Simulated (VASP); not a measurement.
# SrVO3: accuracy against cost in the plane-wave cutoff and precision settings, part 2 of 3

How sensitive are energy and pressure of SrVO3 to the plane-wave cutoff and precision settings? The series runs use LDA. The start is a cell from a database of measured crystal structures.

VASP 6.6.1; LDA, spin-polarised from a ferromagnetic start (one magnetic atom a cell); plane waves and PAW (Sr_sv, V_sv, O).

Still holding for the runs below: Oxides and halides of V are often magnetic insulators, and a metal at this level, without U or exact exchange, may be an artefact.

So far. Step 5 (Plane-wave cutoff: ENCUT = 400): Against the run before the energy moves by +2.82 meV an atom and the pressure by +8.24 GPa, after 16 cycles in 26 s.

### 6. Plane-wave cutoff: ENCUT = 460

The input, INCAR:

```
SYSTEM = SrVO3
PREC = Accurate
ENCUT = 460
EDIFF = 1E-06
NELM = 100
ISMEAR = -1
SIGMA = 0.05
LREAL = .FALSE.
ALGO = Normal
GGA = CA
NBANDS = 31
ISPIN = 2
MAGMOM = 0 2 0 0 0
LASPH = .TRUE.
LMAXMIX = 4
LORBIT = 11
LWAVE = .FALSE.
LCHARG = .FALSE.
KPAR = 4
ISIF = 2
```

The input, POSCAR:

```
SrVO3
1.0
    3.8409000000      0.0000000000      0.0000000000
    0.0000000000      3.8409000000      0.0000000000
    0.0000000000      0.0000000000      3.8409000000
Sr V O
1 1 3
Direct
    0.5000000000      0.5000000000      0.5000000000
    0.0000000000      0.0000000000      0.0000000000
    0.5000000000      0.0000000000      0.0000000000
    0.0000000000      0.5000000000      0.0000000000
    0.0000000000      0.0000000000      0.5000000000
```

The input, KPOINTS:

```
Automatic mesh
0
Gamma
7 7 7
0 0 0
```

PAW data sets: Sr_sv, V_sv and O (PBE family, release 64).

Command:

```console
$ mpirun -np 4 vasp_std
```

The log of the run:

```text
[... set-up lines as in an earlier step ...]
 entering main loop
       N       E                     dE             d eps       ncg     rms          rms(c)
DAV:   1     0.347144649642E+03    0.34714E+03   -0.19810E+04  2480   0.125E+03
DAV:   2    -0.313860980252E+02   -0.37853E+03   -0.36412E+03  2997   0.375E+02
DAV:   3    -0.528002414020E+02   -0.21414E+02   -0.21231E+02  3216   0.930E+01
DAV:   4    -0.533559887023E+02   -0.55575E+00   -0.55412E+00  3572   0.110E+01
[...]
DAV:  14    -0.437968974104E+02    0.28104E-04   -0.53839E-05  2884   0.666E-02    0.293E-02
DAV:  15    -0.437968886714E+02    0.87390E-05   -0.24603E-05  2618   0.427E-02    0.598E-03
DAV:  16    -0.437968889780E+02   -0.30656E-06   -0.17082E-06  2109   0.767E-03
   1 F= -.43796889E+02 E0= -.43791067E+02  d E =-.116444E-01  mag=     0.0001
```

The job ended after 26 s (4 MPI ranks of AMD EPYC 7R43, shared host; peak memory 0.58 GiB; 82 s of CPU time).

OUTCAR, selected parts (step 6):

```text
  Total       -3.7074886     -3.7074886     -3.7074886      0.0000000      0.0000000     -0.0000000
  in kB     -104.8314037   -104.8314037   -104.8314037      0.0000000      0.0000000     -0.0000000
  external PRESSURE =    -104.8314037 kB  Pullay stress =       0.0000000 kB

  FREE ENERGIE OF THE ION-ELECTRON SYSTEM (eV)
  ---------------------------------------------------
  free  energy   TOTEN  =       -43.7968889780 eV

  energy  without entropy=      -43.7852445369  energy(sigma->0) =      -43.79106676

[... 3 parts as in an earlier step ...]

[... 2 further parts left out ...]
[key lines of the parts left out:]
E-fermi :   5.7874
```

Against the run before the energy moves by +4.44 meV an atom and the pressure by +5.01 GPa, after 16 cycles in 26 s.

### 7. Plane-wave cutoff: ENCUT = 520

INCAR, as its differences from that of step 6:

```diff
@@ -2,3 +2,3 @@
 PREC = Accurate
-ENCUT = 460
+ENCUT = 520
 EDIFF = 1E-06
```

POSCAR is that of step 6.

KPOINTS is that of step 6.

Command:

```console
$ mpirun -np 4 vasp_std
```

The log of the run:

```text
[... set-up lines as in an earlier step ...]
 entering main loop
       N       E                     dE             d eps       ncg     rms          rms(c)
DAV:   1     0.370633696528E+03    0.37063E+03   -0.21301E+04  2480   0.136E+03
DAV:   2    -0.301481065131E+02   -0.40078E+03   -0.38519E+03  2911   0.395E+02
DAV:   3    -0.527293286038E+02   -0.22581E+02   -0.22383E+02  3187   0.971E+01
DAV:   4    -0.533640387545E+02   -0.63471E+00   -0.63260E+00  3525   0.117E+01
[...]
DAV:  14    -0.437928182023E+02    0.29302E-04   -0.55392E-05  2898   0.682E-02    0.298E-02
DAV:  15    -0.437928095877E+02    0.86146E-05   -0.24409E-05  2597   0.426E-02    0.606E-03
DAV:  16    -0.437928098966E+02   -0.30889E-06   -0.16889E-06  2136   0.781E-03
   1 F= -.43792810E+02 E0= -.43786989E+02  d E =-.116427E-01  mag=     0.0001
```

It took 30 s on 4 MPI ranks; peak memory 0.65 GiB.

From OUTCAR (step 7):

```text
  Total       -3.3034409     -3.3034409     -3.3034409      0.0000000     -0.0000000      0.0000000
  in kB      -93.4067202    -93.4067202    -93.4067202      0.0000000     -0.0000000      0.0000000
  external PRESSURE =     -93.4067202 kB  Pullay stress =       0.0000000 kB

 POSITION                                       TOTAL-FORCE (eV/Angst)
 -----------------------------------------------------------------------------------
      1.92045      1.92045      1.92045         0.000000      0.000000      0.000000
      0.00000      0.00000      0.00000         0.000000      0.000000      0.000000
      1.92045      0.00000      0.00000         0.000000      0.000000      0.000000
      0.00000      1.92045      0.00000         0.000000      0.000000      0.000000
      0.00000      0.00000      1.92045         0.000000      0.000000      0.000000
 -----------------------------------------------------------------------------------
    total drift:                                0.000000     -0.000000      0.000000

  FREE ENERGIE OF THE ION-ELECTRON SYSTEM (eV)
  ---------------------------------------------------
  free  energy   TOTEN  =       -43.7928098966 eV

  energy  without entropy=      -43.7811671620  energy(sigma->0) =      -43.78698853

 magnetization (x)
# of ion       s       p       d       tot
------------------------------------------
    1        0.000  -0.000   0.000   0.000
    2        0.000   0.000   0.000   0.000
    3        0.000  -0.000   0.000  -0.000
    4        0.000  -0.000   0.000  -0.000
    5        0.000  -0.000   0.000  -0.000
--------------------------------------------------
tot          0.000  -0.000   0.000   0.000

[... 1 part as in an earlier step ...]

[... 2 further parts left out ...]
[key lines of the parts left out:]
E-fermi :   5.7886
```

Against the run before the energy moves by +0.82 meV an atom and the pressure by +1.14 GPa, after 16 cycles in 30 s.

### 8. Plane-wave cutoff: ENCUT = 640

INCAR, as its differences from that of step 7:

```diff
@@ -2,3 +2,3 @@
 PREC = Accurate
-ENCUT = 520
+ENCUT = 640
 EDIFF = 1E-06
```

POSCAR is that of step 7.

KPOINTS is that of step 7.

Command:

```console
$ mpirun -np 4 vasp_std
```

The log of the run:

```text
[... set-up lines as in an earlier step ...]
 entering main loop
       N       E                     dE             d eps       ncg     rms          rms(c)
DAV:   1     0.421089160846E+03    0.42109E+03   -0.23847E+04  2480   0.159E+03
DAV:   2    -0.256471001078E+02   -0.44674E+03   -0.42825E+03  2895   0.434E+02
DAV:   3    -0.524570807060E+02   -0.26810E+02   -0.26519E+02  3149   0.110E+02
DAV:   4    -0.533619553237E+02   -0.90487E+00   -0.90228E+00  3546   0.141E+01
[...]
DAV:  14    -0.437982503604E+02    0.28803E-04   -0.54797E-05  2905   0.680E-02    0.293E-02
DAV:  15    -0.437982418860E+02    0.84744E-05   -0.24111E-05  2575   0.426E-02    0.593E-03
DAV:  16    -0.437982421982E+02   -0.31220E-06   -0.17053E-06  2158   0.789E-03
   1 F= -.43798242E+02 E0= -.43792421E+02  d E =-.116434E-01  mag=     0.0001
```

The job ended after 33 s (4 MPI ranks; peak memory 0.75 GiB).

Parts of OUTCAR (step 8):

```text
  Total       -3.3748508     -3.3748508     -3.3748508      0.0000000      0.0000000     -0.0000000
  in kB      -95.4258777    -95.4258777    -95.4258777      0.0000000      0.0000000     -0.0000000
  external PRESSURE =     -95.4258777 kB  Pullay stress =       0.0000000 kB

  FREE ENERGIE OF THE ION-ELECTRON SYSTEM (eV)
  ---------------------------------------------------
  free  energy   TOTEN  =       -43.7982421982 eV

  energy  without entropy=      -43.7865988260  energy(sigma->0) =      -43.79242051

[... 3 parts as in an earlier step ...]

[... 2 further parts left out ...]
[key lines of the parts left out:]
E-fermi :   5.7870
```

Against the run before the energy moves by -1.09 meV an atom and the pressure by -0.20 GPa, after 16 cycles in 33 s.

### 9. Plane-wave cutoff: ENCUT = 800

INCAR, as its differences from that of step 8:

```diff
@@ -2,3 +2,3 @@
 PREC = Accurate
-ENCUT = 640
+ENCUT = 800
 EDIFF = 1E-06
```

POSCAR is that of step 8.

KPOINTS is that of step 8.

Command:

```console
$ mpirun -np 4 vasp_std
```

The log of the run:

```text
[... set-up lines as in an earlier step ...]
 entering main loop
       N       E                     dE             d eps       ncg     rms          rms(c)
DAV:   1     0.472001233813E+03    0.47200E+03   -0.27121E+04  2480   0.188E+03
DAV:   2    -0.209322068648E+02   -0.49293E+03   -0.47032E+03  2788   0.475E+02
DAV:   3    -0.522013235542E+02   -0.31269E+02   -0.30879E+02  2999   0.123E+02
DAV:   4    -0.533641571986E+02   -0.11628E+01   -0.11583E+01  3678   0.165E+01
[...]
DAV:  14    -0.438010959334E+02    0.28117E-04   -0.51020E-05  2890   0.654E-02    0.315E-02
DAV:  15    -0.438010861526E+02    0.97808E-05   -0.26203E-05  2572   0.449E-02    0.595E-03
DAV:  16    -0.438010864741E+02   -0.32147E-06   -0.19922E-06  2235   0.852E-03
   1 F= -.43801086E+02 E0= -.43795264E+02  d E =-.116444E-01  mag=     0.0001
```

It took 52 s on 4 MPI ranks; peak memory 0.9 GiB.

OUTCAR, selected parts (step 9):

```text
  Total       -3.2937276     -3.2937276     -3.2937276     -0.0000000      0.0000000     -0.0000000
  in kB      -93.1320706    -93.1320706    -93.1320706     -0.0000000      0.0000000     -0.0000000
  external PRESSURE =     -93.1320706 kB  Pullay stress =       0.0000000 kB

  FREE ENERGIE OF THE ION-ELECTRON SYSTEM (eV)
  ---------------------------------------------------
  free  energy   TOTEN  =       -43.8010864741 eV

  energy  without entropy=      -43.7894421192  energy(sigma->0) =      -43.79526430

 magnetization (x)
# of ion       s       p       d       tot
------------------------------------------
    1        0.000  -0.000   0.000   0.000
    2        0.000   0.000   0.000   0.000
    3       -0.000  -0.000   0.000  -0.000
    4       -0.000  -0.000   0.000  -0.000
    5       -0.000  -0.000   0.000  -0.000
--------------------------------------------------
tot          0.000  -0.000   0.000   0.000

[... 2 parts as in an earlier step ...]

[... 2 further parts left out ...]
[key lines of the parts left out:]
E-fermi :   5.7858
```

Against the run before the energy moves by -0.57 meV an atom and the pressure by +0.23 GPa, after 16 cycles in 52 s.

### 10. The plane-wave cutoff series as a table

This step: convergence of LDA results with the cutoff; plane waves and PAW (VASP 6.6.1).

No new run; the numbers come from the runs before.

Differences are taken from the run with ENCUT = 800. Results of the series, by row:

| setting | status | energy less the reference (meV/atom) | pressure (GPa) | moment (μB) | SCF cycles | wall time (s) |
| --- | --- | --- | --- | --- | --- | --- |
| ENCUT = 240 | converged | -104.7 | -118.8 | 0 | 16 | 9.8 |
| ENCUT = 300 | converged | -39.41 | -51.77 | -1.00e-4 | 17 | 15.4 |
| ENCUT = 360 | converged | -6.422 | -23.73 | 1.00e-4 | 16 | 17 |
| ENCUT = 400 | converged | -3.6 | -15.49 | 1.00e-4 | 16 | 26 |
| ENCUT = 460 | converged | 0.8395 | -10.48 | 1.00e-4 | 16 | 26 |
| ENCUT = 520 | converged | 1.655 | -9.341 | 1.00e-4 | 16 | 30 |
| ENCUT = 640 | converged | 0.5688 | -9.543 | 1.00e-4 | 16 | 33 |
| ENCUT = 800 | converged | 0 | -9.313 | 1.00e-4 | 16 | 52 |

### 11. Precision settings: PREC = Low

This step: LDA, spin-polarised from a ferromagnetic start (one magnetic atom a cell); plane waves and PAW (Sr_sv, V_sv, O) (VASP 6.6.1).

PREC sets the FFT grids, and LREAL, ADDGRID and LASPH trade speed for accuracy.

INCAR, as its differences from that of step 9:

```diff
@@ -1,4 +1,4 @@
 SYSTEM = SrVO3
-PREC = Accurate
-ENCUT = 800
+PREC = Low
+ENCUT = 520
 EDIFF = 1E-06
```

POSCAR is that of step 9.

KPOINTS is that of step 9.

Command:

```console
$ mpirun -np 4 vasp_std
```

The log of the run:

```text
[... set-up lines as in an earlier step ...]
 entering main loop
       N       E                     dE             d eps       ncg     rms          rms(c)
DAV:   1     0.370627206850E+03    0.37063E+03   -0.21301E+04  2480   0.136E+03
DAV:   2    -0.301568638671E+02   -0.40078E+03   -0.38519E+03  2911   0.395E+02
DAV:   3    -0.527380373201E+02   -0.22581E+02   -0.22383E+02  3187   0.971E+01
DAV:   4    -0.533727257097E+02   -0.63469E+00   -0.63258E+00  3525   0.117E+01
DAV:   5    -0.533864767082E+02   -0.13751E-01   -0.13750E-01  3022   0.130E+00    0.407E+01
DAV:   6    -0.454862127898E+02    0.79003E+01   -0.45397E+01  2560   0.606E+01    0.190E+01
DAV:   7    -0.445478932821E+02    0.93832E+00   -0.19434E+01  2496   0.399E+01    0.189E+01
DAV:   8    -0.438089057520E+02    0.73899E+00   -0.20617E+00  2664   0.127E+01    0.513E+00
DAV:   9    -0.438346633235E+02   -0.25758E-01   -0.25045E-01  3323   0.375E+00    0.222E+00
DAV:  10    -0.438014223497E+02    0.33241E-01   -0.88647E-02  2641   0.279E+00    0.511E-01
DAV:  11    -0.437997317386E+02    0.16906E-02   -0.71032E-03  2855   0.656E-01    0.203E-01
DAV:  12    -0.437996653479E+02    0.66391E-04   -0.16043E-03  2915   0.248E-01    0.866E-02
DAV:  13    -0.437996929409E+02   -0.27593E-04   -0.29390E-04  3119   0.127E-01    0.638E-02
DAV:  14    -0.437996637015E+02    0.29239E-04   -0.55275E-05  2905   0.681E-02    0.298E-02
DAV:  15    -0.437996550694E+02    0.86321E-05   -0.24455E-05  2597   0.427E-02    0.607E-03
DAV:  16    -0.437996553780E+02   -0.30861E-06   -0.16900E-06  2115   0.781E-03
   1 F= -.43799655E+02 E0= -.43793834E+02  d E =-.116426E-01  mag=     0.0001
```

It took 21 s on 4 MPI ranks; peak memory 0.44 GiB; 64 s of CPU time.

From OUTCAR (step 11):

```text
   ENCUT  =  520.0 eV  38.22 Ry    6.18 a.u.   7.14  7.14  7.14*2*pi/ulx,y,z

   NELECT =      41.0000    total number of electrons

 E-fermi :   5.7890

 spin component 1
 k-point     1 :       0.0000    0.0000    0.0000
  band No.  band energies     occupation
    ...
     19       3.5018      1.00000
     20       3.5018      1.00000
     21       4.8999      1.00000
     22       4.8999      1.00000
     23       4.8999      1.00000
     24       7.1846      0.00000
     25       7.1846      0.00000
     26       9.2992      0.00000
     27       9.2992      0.00000
     28      10.4549      0.00000
    ...

 k-point     2 :       0.1429    0.0000    0.0000
  band No.  band energies     occupation
    ...
     19       3.3437      1.00000
     20       3.3437      1.00000
     21       4.9238      1.00000
     22       5.4121      0.99947
     23       5.4121      0.99947
     24       7.1908      0.00000
     25       7.8154      0.00000
     26       9.6558      0.00000
     27       9.6827      0.00000
     28      10.9408      0.00000
    ...

  Total       -3.2814821     -3.2814821     -3.2814821      0.0000000     -0.0000000      0.0000000
  in kB      -92.7858231    -92.7858231    -92.7858231      0.0000000     -0.0000000      0.0000000
  external PRESSURE =     -92.7858231 kB  Pullay stress =       0.0000000 kB

  FREE ENERGIE OF THE ION-ELECTRON SYSTEM (eV)
  ---------------------------------------------------
  free  energy   TOTEN  =       -43.7996553780 eV

  energy  without entropy=      -43.7880127987  energy(sigma->0) =      -43.79383409

[... 8 parts as in an earlier step ...]

[... 15 further parts left out ...]
```

Numbers from this step:

| Item | Value |
| --- | --- |
| energy at zero smearing | -43.79 eV |
| Fermi energy | 5.789 eV |
| pressure | -9.279 GPa |

The series starts at -8.7588 eV an atom and -9.28 GPa, after 16 cycles in 21 s.

### 12. Precision settings: PREC = Medium

INCAR, as its differences from that of step 11:

```diff
@@ -1,3 +1,3 @@
 SYSTEM = SrVO3
-PREC = Low
+PREC = Medium
 ENCUT = 520
```

POSCAR is that of step 11.

KPOINTS is that of step 11.

Command:

```console
$ mpirun -np 4 vasp_std
```

The log of the run:

```text
[... set-up lines as in an earlier step ...]
 entering main loop
       N       E                     dE             d eps       ncg     rms          rms(c)
DAV:   1     0.370633991272E+03    0.37063E+03   -0.21301E+04  2480   0.136E+03
DAV:   2    -0.301482012435E+02   -0.40078E+03   -0.38519E+03  2911   0.395E+02
DAV:   3    -0.527294489349E+02   -0.22581E+02   -0.22383E+02  3187   0.971E+01
DAV:   4    -0.533641501687E+02   -0.63470E+00   -0.63259E+00  3525   0.117E+01
[...]
DAV:  14    -0.437928369428E+02    0.29298E-04   -0.55389E-05  2898   0.682E-02    0.298E-02
DAV:  15    -0.437928283277E+02    0.86152E-05   -0.24413E-05  2597   0.426E-02    0.607E-03
DAV:  16    -0.437928286363E+02   -0.30861E-06   -0.16889E-06  2136   0.781E-03
   1 F= -.43792829E+02 E0= -.43787007E+02  d E =-.116428E-01  mag=     0.0001
```

The job ended after 19 s (4 MPI ranks; peak memory 0.52 GiB; 58 s of CPU time).

From OUTCAR (step 12):

```text
  Total       -3.3023707     -3.3023707     -3.3023707      0.0000000      0.0000000     -0.0000000
  in kB      -93.3764611    -93.3764611    -93.3764611      0.0000000      0.0000000     -0.0000000
  external PRESSURE =     -93.3764611 kB  Pullay stress =       0.0000000 kB

 POSITION                                       TOTAL-FORCE (eV/Angst)
 -----------------------------------------------------------------------------------
      1.92045      1.92045      1.92045         0.000000      0.000000      0.000000
      0.00000      0.00000      0.00000         0.000000      0.000000      0.000000
      1.92045      0.00000      0.00000         0.000000      0.000000      0.000000
      0.00000      1.92045      0.00000         0.000000      0.000000      0.000000
      0.00000      0.00000      1.92045         0.000000      0.000000      0.000000
 -----------------------------------------------------------------------------------
    total drift:                                0.000000     -0.000000     -0.000000

  FREE ENERGIE OF THE ION-ELECTRON SYSTEM (eV)
  ---------------------------------------------------
  free  energy   TOTEN  =       -43.7928286363 eV

  energy  without entropy=      -43.7811857968  energy(sigma->0) =      -43.78700722

[... 3 parts as in an earlier step ...]

[... 1 further part left out ...]
[key lines of the parts left out:]
E-fermi :   5.7885
```

Against the first of the series the energy moves by +1.37 meV an atom and the pressure by -0.06 GPa, after 16 cycles in 19 s.

### 13. Precision settings: PREC = Normal

INCAR, as its differences from that of step 12:

```diff
@@ -1,3 +1,3 @@
 SYSTEM = SrVO3
-PREC = Medium
+PREC = Normal
 ENCUT = 520
```

POSCAR is that of step 12.

KPOINTS is that of step 12.

Command:

```console
$ mpirun -np 4 vasp_std
```

The log of the run:

```text
[... set-up lines as in an earlier step ...]
 entering main loop
       N       E                     dE             d eps       ncg     rms          rms(c)
DAV:   1     0.370633836542E+03    0.37063E+03   -0.21301E+04  2480   0.136E+03
DAV:   2    -0.301480389534E+02   -0.40078E+03   -0.38519E+03  2911   0.395E+02
DAV:   3    -0.527292746221E+02   -0.22581E+02   -0.22383E+02  3187   0.971E+01
DAV:   4    -0.533639848973E+02   -0.63471E+00   -0.63260E+00  3525   0.117E+01
[...]
DAV:  14    -0.437928196369E+02    0.29301E-04   -0.55389E-05  2898   0.682E-02    0.298E-02
DAV:  15    -0.437928110238E+02    0.86131E-05   -0.24408E-05  2597   0.426E-02    0.606E-03
DAV:  16    -0.437928113319E+02   -0.30810E-06   -0.16888E-06  2136   0.781E-03
   1 F= -.43792811E+02 E0= -.43786990E+02  d E =-.116427E-01  mag=     0.0001
```

It took 18 s on 4 MPI ranks; peak memory 0.56 GiB.

Parts of OUTCAR (step 13):

```text
  Total       -3.3032136     -3.3032136     -3.3032136      0.0000000     -0.0000000      0.0000000
  in kB      -93.4002921    -93.4002921    -93.4002921      0.0000000     -0.0000000      0.0000000
  external PRESSURE =     -93.4002921 kB  Pullay stress =       0.0000000 kB

  FREE ENERGIE OF THE ION-ELECTRON SYSTEM (eV)
  ---------------------------------------------------
  free  energy   TOTEN  =       -43.7928113319 eV

  energy  without entropy=      -43.7811685994  energy(sigma->0) =      -43.78698997

[... 4 parts as in an earlier step ...]

[... 1 further part left out ...]
[key lines of the parts left out:]
E-fermi :   5.7886
```

Against the first of the series the energy moves by +1.37 meV an atom and the pressure by -0.06 GPa, after 16 cycles in 18 s.

(Part 2 of 3 ends here.)

[Lines on the potential files, build, host, timing and source positions are cut from VASP's logs without a mark.]

[Logs are printed without paths, hosts, clocks, repeated set-up lines and the standing remarks that a program may print on its own settings, such as how far it seeks lower states.]

[Hosts, paths, dates, database ids (printed as entryN), source tags and the programs' standing remarks are cut or masked in the printed files.]

[A measured line is paired with the nearest computed mode of its activity, which favours agreement.]

[In band tables of VASP the shares of atoms and orbitals are scaled to a sum of 1 inside the atoms' spheres.]
